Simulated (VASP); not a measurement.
# GdHSe (P-6m2) in VASP: a series of runs, part 2 of 2

VASP 6.6.1.

### 4 Single point, PBEsol+U, collinear spin, ferromagnetic start

INCAR reads:

```
PREC = Accurate ; ENCUT = 520
EDIFF = 1E-6 ; ISMEAR = 0
SIGMA = 0.05 ; LREAL = F
LASPH = T ; NELM = 150
ALGO = Normal ; ISIF = 2
LWAVE = F ; LCHARG = F
ISPIN = 2 ; MAGMOM = 7 0 0
LORBIT = 11 ; LMAXMIX = 6
LDAU = T ; LDAUTYPE = 2
LDAUL = 3 -1 -1 ; LDAUU = 6 0 0
LDAUJ = 0 0 0 ; LDAUPRINT = 1
GGA = PS ; NBANDS = 24
```

KPOINTS reads:

```
regular mesh
0
Gamma
  8 8 6
```

POSCAR reads:

```
GdHSe
1.0
    3.8865174063      0.0000000000      0.0000000000
   -1.9432587031      3.3658228060      0.0000000000
    0.0000000000      0.0000000000      3.9506918837
Gd H Se
1 1 1
Direct
    0.0000000000      0.0000000000      0.0000000000
    0.3333333333      0.6666666667      0.0000000000
    0.6666666667      0.3333333333      0.5000000000
```

Run with:

```sh
cat potpaw_PBE.64/Gd/POTCAR potpaw_PBE.64/H/POTCAR potpaw_PBE.64/Se/POTCAR > POTCAR
mpirun -np 1 vasp_std > vasp.out
```

Wall time 60 s (1 thread of Intel Xeon 6975P-C (Granite Rapids), shared host); peak memory 0.25 GiB.

It converged, with:

- Free energy: -23.3186 eV
- Pressure: -2.9 GPa
- Band gap on the k mesh: 1.15 eV (least direct gap 1.48 eV)
- Net moment: 7.00 μB per cell
- Site moments: Gd +6.87; H -0.01; Se -0.05 μB
- Valence electrons inside the program's atomic spheres: Gd 15.13; H 0.54; Se 3.90

Stress tensor (GPa, compression positive):
```
-2.75  0.00  0.00
 0.00 -2.75  0.00
 0.00  0.00 -3.19
```

Levels at points of the mesh, in eV from the valence-band top:
Spin up:
| k point | band 14 | band 15 | band 16 | band 17 | band 18 | band 19 |
| --- | --- | --- | --- | --- | --- | --- |
| (0.00, 0.00, 0.00) | -1.68 | -1.68 | -1.55 | 1.15 | 3.63 | 3.63 |
| (0.50, 0.00, 0.00) | -2.45 | -2.25 | -1.38 | 2.67 | 3.12 | 4.13 |
| (0.00, 0.00, 0.50) | -1.22 | -1.22 | 0.00 | 1.48 | 1.48 | 3.53 |
| (0.50, 0.00, 0.50) | -3.54 | -2.92 | -2.43 | 3.48 | 4.72 | 4.84 |
Spin down:
```
           k point  band 6  band 7  band 8  band 9  band 10  band 11  band 12  band 13
(0.00, 0.00, 0.00)   -3.60   -1.59   -1.59   -1.58     1.34     3.51     3.51     3.72
(0.50, 0.00, 0.00)   -5.06   -2.40   -2.09   -1.43     2.50     3.51     3.69     3.75
(0.00, 0.00, 0.50)   -6.12   -1.26   -1.26   -0.37     2.11     2.11     3.52     3.52
(0.50, 0.00, 0.50)   -3.86   -3.42   -2.72   -2.34     3.27     3.70     3.77     3.85
```

Eigenvalues of the final occupation matrices:
| site | spin | trace | eigenvalues |
| --- | --- | --- | --- |
| site 1 f | 1 | 6.94 | 0.99 0.99 0.99 0.99 0.99 0.99 0.99 |
| site 1 f | 2 | 0.03 | 0.00 0.00 0.00 0.00 0.01 0.01 0.01 |

Caveat: the PAW data sets were made with another functional, which shifts forces and pressure a little; spin-orbit coupling is left out, which moves the levels of the heavy elements; a cell with one magnetic atom can't hold antiferromagnetic order, which such compounds often take.

### 5 Single point, PBEsol+U, collinear spin, ferromagnetic start

INCAR reads:

```
PREC = Accurate
ENCUT = 520
EDIFF = 1E-6
ISMEAR = 0
SIGMA = 0.05
LREAL = False
LASPH = True
NELM = 150
ALGO = Normal
ISIF = 2
LWAVE = False
LCHARG = False
ISPIN = 2
MAGMOM = 0.5 0 0
LORBIT = 11
LMAXMIX = 6
LDAU = True
LDAUTYPE = 2
LDAUL = 3 -1 -1
LDAUU = 6 0 0
LDAUJ = 0 0 0
LDAUPRINT = 1
GGA = PS
NBANDS = 24
```

KPOINTS reads:

```
Automatic mesh
0
Gamma
  8 8 6
```

POSCAR reads:

```
GdHSe
1.0
    3.8865174062      0.0000000000      0.0000000000
   -1.9432587031      3.3658228061      0.0000000000
    0.0000000000      0.0000000000      3.9506918837
Gd H Se
1 1 1
Direct
    0.0000000000      0.0000000000      0.0000000000
    0.3333333333      0.6666666667      0.0000000000
    0.6666666667      0.3333333333      0.5000000000
```

Run with:

```sh
cat potpaw_PBE.64/Gd/POTCAR potpaw_PBE.64/H/POTCAR potpaw_PBE.64/Se/POTCAR > POTCAR
mpirun -np 1 vasp_std > vasp.out
```

It took 67 s on 1 thread of Intel Xeon 6975P-C (Granite Rapids), shared host; peak memory 0.26 GiB.

Results (log left out):

```yaml
Free_energy: -23.3186 eV
Pressure: -2.9 GPa
Band_gap_on_the_k_mesh: 1.15 eV (least direct gap 1.48 eV)
Net_moment: 7.00 μB per cell
Site_moments: Gd +6.87; H -0.01; Se -0.05 μB
Valence_electrons_inside_the_program's_atomic_spheres: Gd 15.13; H 0.54; Se 3.90
```

Stress tensor (GPa, compression positive):
```
-2.76  0.00  0.00
 0.00 -2.76  0.00
 0.00  0.00 -3.19
```

Levels at points of the mesh, in eV from the valence-band top:
Spin up:
```
           k point  band 13  band 14  band 15  band 16  band 17  band 18  band 19  band 20
(0.00, 0.00, 0.00)    -3.64    -1.68    -1.68    -1.55     1.15     3.63     3.63     3.81
(0.50, 0.00, 0.00)    -5.22    -2.45    -2.25    -1.38     2.67     3.12     4.13     4.41
(0.00, 0.00, 0.50)    -6.28    -1.22    -1.22     0.00     1.48     1.48     3.53     3.53
(0.50, 0.00, 0.50)    -4.01    -3.54    -2.92    -2.43     3.48     4.72     4.84     5.66
```
Spin down:
```
           k point  band 5  band 6  band 7  band 8  band 9  band 10  band 11  band 12  band 13  band 14
(0.00, 0.00, 0.00)  -13.13   -3.60   -1.59   -1.59   -1.58     1.34     3.51     3.51     3.72     3.72
(0.50, 0.00, 0.00)  -12.16   -5.06   -2.40   -2.09   -1.43     2.50     3.51     3.69     3.75     3.86
(0.00, 0.00, 0.50)  -12.15   -6.12   -1.26   -1.26   -0.37     2.11     2.11     3.52     3.52     3.60
(0.50, 0.00, 0.50)  -12.26   -3.86   -3.42   -2.72   -2.34     3.27     3.70     3.77     3.85     3.87
```

Eigenvalues of the final occupation matrices:
```
    site  spin  trace                         eigenvalues
site 1 f     1   6.94  0.99 0.99 0.99 0.99 0.99 0.99 0.99
site 1 f     2   0.03  0.00 0.00 0.00 0.00 0.01 0.01 0.01
```

Caveat: the PAW data sets were made with another functional, which shifts forces and pressure a little; spin-orbit coupling is left out, which moves the levels of the heavy elements; a cell with one magnetic atom can't hold antiferromagnetic order, which such compounds often take.

### 6 Summary

```csv
spin,cell,k mesh,gap on the mesh (eV),pressure (GPa),moment (μB)
"collinear, ferromagnetic start","a = 3.887, b = 3.887, c = 3.951 Å, angles 90.0, 90.0, 120.0°, 3 atoms, atomic positions A",4 × 4 × 4,1.14,-2.8,7.00
"collinear, antiferromagnetic start","a = 3.887, b = 3.887, c = 7.901 Å, angles 90.0, 90.0, 120.0°, 6 atoms, atomic positions B",4 × 4 × 2,1.48,-2.8,0.00
"collinear, ferromagnetic start","a = 3.887, b = 3.887, c = 3.951 Å, angles 90.0, 90.0, 120.0°, 3 atoms, atomic positions A",8 × 8 × 6,1.15,-2.9,7.00
```

Alike in all rows: task single point; level PBEsol+U; potentials or basis VASP PAW PBE potentials, release 64 (Gd, H, Se); Gd f U = 6.0 eV; cutoff (eV) 520; smearing gaussian 0.05 eV.

Caveats: some runs use coarse meshes; the PAW data sets were made with another functional, which shifts forces and pressure a little; spin-orbit coupling is left out, which moves the levels of the heavy elements; a cell with one magnetic atom can't hold antiferromagnetic order, which such compounds often take (at least some runs); the antiferromagnetic order is the one typed at the start, and another may lie lower (at least some runs).

Absolute energies hang on the potentials; compare differences alone.
